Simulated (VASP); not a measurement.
# CoOs (P-6m2) in VASP: further runs

Runs on CoOs. Level: PBEsol. Tasks: single point.

All numbers are computed with VASP 6.6.1; they aren't measurements. Logs are shortened: lines on timing, memory, paths and dates and some standing lists are left out, and cuts for length are marked.

### 1 The cell of the first run

The structure is hexagonal, space group P-6m2 (No. 187). Conventional cell: a = 2.671 Å, b = 2.671 Å, c = 4.117 Å, α = 90.00°, β = 90.00°, γ = 120.00°. Within 3.4 Å of Co (site symmetry -6m2) lie 6 Os at 2.57 Å and 6 Co at 2.67 Å. Within 3.4 Å of Os (site symmetry -6m2) lie 6 Co at 2.57 Å and 6 Os at 2.67 Å.

### 2 Single point, PBEsol, collinear spin, ferromagnetic start

INCAR reads:

```
SYSTEM = CoOs
PREC     = Accurate       ! precision mode
ENCUT    = 520            ! plane-wave cutoff, eV
EDIFF    = 1E-6           ! SCF threshold, eV
ISMEAR   = -1             ! smearing method
SIGMA    = 0.1            ! smearing width, eV
LREAL    = .False.        ! projectors in reciprocal space
LASPH    = .True.         ! aspherical terms in the spheres
NELM     = 150            ! most SCF steps
ALGO     = Normal         ! electronic algorithm
ISIF     = 2              ! what is computed and relaxed
LWAVE    = .False.        ! write WAVECAR
LCHARG   = .False.        ! write CHGCAR
ISPIN    = 2              ! spin polarisation
MAGMOM   = 0.62 0         ! initial moments
LORBIT   = 11             ! projections on sites
NUPDOWN  = 0.62           ! fixed moment
LMAXMIX  = 4              ! l up to which the mixer works
GGA      = PS             ! functional
NBANDS   = 20             ! bands
```

KPOINTS reads:

```
Automatic mesh
0
Gamma
  14 14 8
  0 0 0
```

POSCAR reads:

```
CoOs
1.0
    2.6712738749      0.0000000000      0.0000000000
   -1.3356369374      2.3133910361      0.0000000000
    0.0000000000      0.0000000000      4.1165570000
Co Os
1 1
Direct
    0.6666666667      0.3333333333      0.5000000000
    0.3333333333      0.6666666667      0.0000000000
```

Potentials or basis: VASP PAW PBE potentials, release 64 (Co, Os).

Launch:

```
> cat potpaw_PBE.64/Co/POTCAR potpaw_PBE.64/Os/POTCAR > POTCAR
> mpirun -np 1 vasp_std > vasp.out
```

OUTCAR:

```text
SYSTEM = CoOs
   PREC = Accurate
   ENCUT = 520
   EDIFF = 1E-6
   ISMEAR = -1
   LREAL = .False.
   LASPH = .True.
   NELM = 150
   ISIF = 2
   ISPIN = 2
   LORBIT = 11
   NUPDOWN = 0.62
   GGA = PS

 ion  position               nearest neighbor table
   1  0.667  0.333  0.500-   2 2.57   2 2.57   2 2.57   2 2.57   2 2.57   2 2.57
   2  0.333  0.667  0.000-   1 2.57   1 2.57   1 2.57   1 2.57   1 2.57   1 2.57

  LATTYP: Found a hexagonal cell.
 ALAT       =     2.6712738749
 C/A-ratio  =     1.5410464044

  Lattice vectors:

 A1 = (   2.6712738749,   0.0000000000,   0.0000000000)
 A2 = (  -1.3356369374,   2.3133910361,   0.0000000000)
 A3 = (   0.0000000000,   0.0000000000,   4.1165570000)

Analysis of symmetry for initial positions (statically):
=====================================================================
 Subroutine PRICEL returns:
 Original cell was already a primitive cell.

 Routine SETGRP: Setting up the symmetry group for a
 hexagonal supercell.

 Subroutine GETGRP returns: Found 12 space group operations
 (whereof 12 operations were pure point group operations)
 out of a pool of 24 trial point group operations.

The static configuration has the point symmetry D_3h.

Analysis of symmetry for dynamics (positions and initial velocities):
=====================================================================
 Subroutine PRICEL returns:
 Original cell was already a primitive cell.

 Routine SETGRP: Setting up the symmetry group for a
 hexagonal supercell.

 Subroutine GETGRP returns: Found 12 space group operations
 (whereof 12 operations were pure point group operations)
 out of a pool of 24 trial point group operations.

The dynamic configuration has the point symmetry D_3h.

Analysis of structural, dynamic, and magnetic symmetry:
=====================================================================
 Subroutine PRICEL returns:
 Original cell was already a primitive cell.

 Routine SETGRP: Setting up the symmetry group for a
 hexagonal supercell.

 Subroutine GETGRP returns: Found 12 space group operations
 (whereof 12 operations were pure point group operations)
 out of a pool of 24 trial point group operations.

The overall configuration has the point symmetry D_3h.

 Subroutine INISYM returns: Found 12 space group operations
 (whereof 12 operations are pure point group operations),
 and found     1 'primitive' translations

----------------------------------------------------------------------------------------

                                     Primitive cell

  volume of cell :      25.4391

  direct lattice vectors                    reciprocal lattice vectors
     2.671273875  0.000000000  0.000000000     0.374353229  0.216132937  0.000000000
    -1.335636937  2.313391036  0.000000000     0.000000000  0.432265875  0.000000000
     0.000000000  0.000000000  4.116557000     0.000000000  0.000000000  0.242921451

  length of vectors
     2.671273875  2.671273875  4.116557000     0.432265875  0.432265875  0.242921451

  position of ions in fractional coordinates (direct lattice)
     0.666666667  0.333333333  0.500000000
     0.333333333  0.666666667  0.000000000

  ion indices of the primitive-cell ions
   primitive index   ion index
                 1           1
                 2           2

----------------------------------------------------------------------------------------

 KPOINTS: Automatic mesh

Automatic generation of k-mesh.
 Grid dimensions read from file:
 generate k-points for:   14   14    8

 Generating k-lattice:

  Cartesian coordinates                     Fractional coordinates (reciprocal lattice)
     0.026739516  0.015438067  0.000000000     0.071428571  0.000000000  0.000000000
     0.000000000  0.030876134  0.000000000     0.000000000  0.071428571  0.000000000
     0.000000000  0.000000000  0.030365181     0.000000000  0.000000000  0.125000000

  Length of vectors
     0.030876134  0.030876134  0.030365181

  Shift w.r.t. Gamma in fractional coordinates (k-lattice)
     0.000000000  0.000000000  0.000000000

 Subroutine IBZKPT returns following result:
 ===========================================

 Found    120 irreducible k-points:

 Following reciprocal coordinates:
            Coordinates               Weight
  0.000000  0.000000  0.000000      1.000000
  0.071429  0.000000  0.000000      6.000000
  0.142857  0.000000  0.000000      6.000000
  0.214286  0.000000  0.000000      6.000000
  0.285714 -0.000000  0.000000      6.000000
  0.357143  0.000000  0.000000      6.000000
[... 16 lines left out ...]
  0.285714  0.285714  0.000000      6.000000
  0.357143  0.285714  0.000000      6.000000
 [... further k-points ...]
   k-points           NKPTS =    120   k-points in BZ     NKDIM =    120   number of bands    NBANDS=     20
   number of dos      NEDOS =    301   number of ions     NIONS =      2
   total plane-waves  NPLWV =  12800
   dimension x,y,z NGX =    20 NGY =   20 NGZ =   32
   dimension x,y,z NGXF=    40 NGYF=   40 NGZF=   64
   ions per type =               1   1
   NGX,Y,Z   is equivalent  to a cutoff of  12.45, 12.45, 12.92 a.u.
   NGXF,Y,Z  is equivalent  to a cutoff of  24.89, 24.89, 25.85 a.u.
 SYSTEM =  CoOs
   PREC   = accura    normal or accurate (medium, high low for compatibility)
   ISTART =      0    job   : 0-new  1-cont  2-samecut
   ICHARG =      2    charge: 1-file 2-atom 10-const
   ISPIN  =      2    spin polarized calculation?
   LNONCOLLINEAR =      F non collinear calculations
   LSORBIT =      F    spin-orbit coupling
   LASPH  =      T    aspherical Exc in radial PAW
   ENCUT  =  520.0 eV  38.22 Ry    6.18 a.u.   4.97  4.97  7.65*2*pi/ulx,y,z
   NELM   =    150;   NELMIN=  2; NELMDL= -5     # of ELM steps
   EDIFF  = 0.1E-05   stopping-criterion for ELM
   LREAL  =      F    real-space projection
[... 7 lines left out ...]
   TEBEG  =    0.0;   TEEND  =   0.0 temperature during run
   PSTRESS=    0.0 pullay stress
   NELECT =      17.0000    total number of electrons
   NUPDOWN=       0.6200    fix difference up-down
   EMIN   =  10.00;   EMAX   =-10.00  energy-range for DOS
   EFERMI =   0.00;   METHOD = LEGACY
   ISMEAR =    -1;   SIGMA  =   0.10  broadening in eV -4-tet -1-fermi 0-gaus
   EFERMI_NEDOS =   21; number of points for ismear=-14 and -15
   IALGO  =     38    algorithm
   IMIX   =      4    mixing-type and parameters
     AMIX     =   0.40;   BMIX     =  1.00
     AMIX_MAG =   1.60;   BMIX_MAG =  1.00
  volume/ion in A,a.u.               =      12.72        85.84
  Fermi-wavevector in a.u.,A,eV,Ry     =   1.431278  2.704723 27.872299  2.048556
  Thomas-Fermi vector in A             =   2.551032
   LORBIT       =     11    0 simple, 1 ext, 2 COOP (PROOUT), +10 PAW based schemes
   GGA     = PS    functional components
   LHFCALC =     F    Hartree Fock is set to
   AEXX    =    0.0000 exact exchange contribution
   IVDW    =     0    specifies the selected vdW correction
   LEPSILON=     F    determine dielectric tensor
   LRPA    =     F    only Hartree local field effects (RPA)
 spin polarized calculation
  energy-cutoff  :      520.00
  volume of cell :       25.44
 maximum number of plane-waves:       703
 NGX is ok and might be reduce to    20
   NGX =  9   NGY =  9   NGZ = 15

 number of electron      17.0000002 magnetization       0.6200000

 Free energy of the ion-electron system (eV)
  ---------------------------------------------------
  ext. energy  EPLUGINS =         0.00000000
  ---------------------------------------------------
  free energy    TOTEN  =       -19.70819900 eV

  energy without entropy =      -19.62660864  energy(sigma->0) =      -19.66740382

 E-fermi :   9.2763     XC(G=0): -13.7553

 val. band max:        9.2625442805   @ k =   0.2857   0.1429   0.0000
 cond. band min:       9.2446666486   @ k =   0.3571   0.0000   0.5000
 fundamental gap:     -0.0178776319
 Fermi energy:         9.2357926645

 spin component 1

 k-point     1 :       0.0000    0.0000    0.0000
  band No.  band energies     occupation
      1      -0.7548      1.00000
      2       2.8800      1.00000
      3       6.6109      1.00000
      4       6.6109      1.00000
      5       7.1007      1.00000
      6       7.4551      1.00000
[... 12 lines left out ...]
     19      33.3942      0.00000
     20      33.3942      0.00000

 k-point     2 :       0.0714    0.0000    0.0000
  band No.  band energies     occupation
      1      -0.5488      1.00000
      2       3.0226      1.00000
      3       6.3349      1.00000
      4       6.7889      1.00000
      5       7.2686      1.00000
      6       7.4146      1.00000
[... 498 lines left out ...]
 k-point    24 :       0.3571    0.2857    0.0000
  band No.  band energies     occupation
      1       4.1835      1.00000
      2       4.4779      1.00000
      3       4.9513      1.00000
      4       5.4030      1.00000
      5       5.8261      1.00000
      6       6.9779      1.00000
[... 12 lines left out ...]
     19      25.9936      0.00000
     20      38.2489      0.00000

 [... further k-points ...]

 spin component 2

 k-point     1 :       0.0000    0.0000    0.0000
  band No.  band energies     occupation
      1      -0.7527      1.00000
      2       2.9599      1.00000
      3       6.6567      1.00000
      4       6.6567      1.00000
      5       7.7217      1.00000
      6       8.0054      1.00000
[... 12 lines left out ...]
     19      33.5281      0.00000
     20      33.5281      0.00000

 k-point     2 :       0.0714    0.0000    0.0000
  band No.  band energies     occupation
      1      -0.5465      1.00000
      2       3.1049      1.00000
      3       6.4191      1.00000
      4       6.8466      1.00000
      5       7.8348      1.00000
      6       7.8518      1.00000
[... 498 lines left out ...]
 k-point    24 :       0.3571    0.2857    0.0000
  band No.  band energies     occupation
      1       4.2995      1.00000
      2       4.6038      1.00000
      3       5.1326      1.00000
      4       5.5312      1.00000
      5       5.8058      1.00000
      6       7.4620      1.00000
[... 12 lines left out ...]
     19      26.0553      0.00000
     20      38.2743      0.00000

 [... further k-points ...]

------------------------ aborting loop because EDIFF is reached ----------------------------------------

  FORCE on cell =-STRESS in cart. coord.  units (eV):
  Direction    XX          YY          ZZ          XY          YZ          ZX
  --------------------------------------------------------------------------------------
  -------------------------------------------------------------------------------------
  Total       -2.1279445     -2.1279445     -2.1412935     -0.0000000      0.0000000      0.0000000
  in kB     -134.0198988   -134.0198988   -134.8606283     -0.0000000      0.0000000      0.0000000
  external PRESSURE =    -134.3001420 kB  Pullay stress =       0.0000000 kB

 VOLUME and BASIS-vectors are now :
 -----------------------------------------------------------------------------
  energy-cutoff  :      520.00
  volume of cell :       25.44
      direct lattice vectors                 reciprocal lattice vectors
     2.671273875  0.000000000  0.000000000     0.374353229  0.216132937  0.000000000
    -1.335636937  2.313391036  0.000000000     0.000000000  0.432265875  0.000000000
     0.000000000  0.000000000  4.116557000     0.000000000  0.000000000  0.242921451

 POSITION                                       TOTAL-FORCE (eV/Angst)
 -----------------------------------------------------------------------------------
      1.33564      0.77113      2.05828         0.000000     -0.000000      0.000000
     -0.00000      1.54226      0.00000        -0.000000      0.000000      0.000000
 -----------------------------------------------------------------------------------
    total drift:                               -0.000000      0.000000      0.000000

  FREE ENERGIE OF THE ION-ELECTRON SYSTEM (eV)
  ---------------------------------------------------
  free  energy   TOTEN  =       -19.7081990026 eV

  energy  without entropy=      -19.6266086395  energy(sigma->0) =      -19.66740382

 total charge

# of ion       s       p       d       tot
------------------------------------------
    1        0.451   0.530   7.291   8.272
    2        0.689   0.744   5.986   7.419
--------------------------------------------------
tot          1.140   1.274  13.277  15.691

 magnetization (x)

# of ion       s       p       d       tot
------------------------------------------
    1       -0.001  -0.006   0.677   0.670
    2       -0.003  -0.015  -0.026  -0.043
--------------------------------------------------
tot         -0.004  -0.021   0.652   0.628
```

Wall time 59 s (1 thread of Intel Xeon 6975P-C (Granite Rapids), shared host); peak memory 0.22 GiB.

What came out:

```yaml
Free_energy: -19.7082 eV
Pressure: -13.4 GPa
Net_moment: 0.62 μB per cell
Site_moments: Co +0.67; Os -0.04 μB
Valence_electrons_inside_the_program's_atomic_spheres: Co 8.27; Os 7.42
```

Stress tensor (GPa, compression positive):
```
-13.40   0.00   0.00
  0.00 -13.40   0.00
  0.00   0.00 -13.49
```

Caveat: the cell stands under tension; the PAW data sets were made with another functional, which shifts forces and pressure a little; spin-orbit coupling is left out, which moves the levels of the heavy elements; the total moment is fixed, so each spin has its own Fermi level.

### 3 Single point, PBEsol, collinear spin, ferromagnetic start

INCAR reads:

```
PREC = Accurate ; ENCUT = 520
EDIFF = 1E-7 ; ISMEAR = -1
SIGMA = 0.1 ; LREAL = False
LASPH = True ; NELM = 150
ALGO = Normal ; ISIF = 2
LWAVE = False ; LCHARG = False
ISPIN = 2 ; MAGMOM = 0.62 0
LORBIT = 11 ; NUPDOWN = 0.62
LMAXMIX = 4 ; GGA = PS
NBANDS = 20
```

KPOINTS reads:

```
Automatic mesh
0
Gamma
  14 14 8
```

POSCAR is that of step 2.

Potentials or basis: VASP PAW PBE potentials, release 64 (Co, Os).

Launch:

```
> cat potpaw_PBE.64/Co/POTCAR potpaw_PBE.64/Os/POTCAR > POTCAR
> mpirun -np 1 vasp_std > vasp.out
```

Wall time 72 s (1 thread of Intel Xeon 6975P-C (Granite Rapids), shared host); peak memory 0.22 GiB.

The run converged. Its results:

* Free energy: -19.7082 eV
* Pressure: -13.5 GPa
* Net moment: 0.62 μB per cell
* Site moments: Co +0.67; Os -0.04 μB
* Valence electrons inside the program's atomic spheres: Co 8.27; Os 7.42

Stress tensor (GPa, compression positive):
```
-13.43   0.00   0.00
  0.00 -13.43   0.00
  0.00   0.00 -13.50
```

Caveat: the cell stands under tension; the PAW data sets were made with another functional, which shifts forces and pressure a little; spin-orbit coupling is left out, which moves the levels of the heavy elements; the total moment is fixed, so each spin has its own Fermi level.

### 4 Single point, PBEsol, collinear spin, ferromagnetic start

INCAR reads:

```
PREC = Accurate
ENCUT = 520
EDIFF = 1E-6
ISMEAR = -1
SIGMA = 0.1
LREAL = False
LASPH = True
NELM = 150
ALGO = Normal
ISIF = 2
LWAVE = False
LCHARG = True
ISPIN = 2
MAGMOM = 0.7 0
LORBIT = 11
NUPDOWN = 0.7
LMAXMIX = 4
GGA = PS
LELF = True
LVHAR = True
NBANDS = 20
```

KPOINTS is that of step 3.

POSCAR is that of step 3.

Launch:

```
> cat potpaw_PBE.64/Co/POTCAR potpaw_PBE.64/Os/POTCAR > POTCAR
> mpirun -np 1 vasp_std > vasp.out
```

It took 57 s on 1 thread of Intel Xeon 6975P-C (Granite Rapids), shared host; peak memory 0.22 GiB.

Results (log left out):

```
Free energy                                           : -19.7095 eV
Pressure                                              : -13.2 GPa
Net moment                                            : 0.70 μB per cell
Site moments                                          : Co +0.74; Os -0.03 μB
Valence electrons inside the program's atomic spheres : Co 8.27; Os 7.42
```

Stress tensor (GPa, compression positive):
```
-13.13   0.00   0.00
  0.00 -13.13   0.00
  0.00   0.00 -13.29
```

Caveat: the cell stands under tension; the PAW data sets were made with another functional, which shifts forces and pressure a little; spin-orbit coupling is left out, which moves the levels of the heavy elements; the total moment is fixed, so each spin has its own Fermi level.

(Continued in part 2 of 2.)
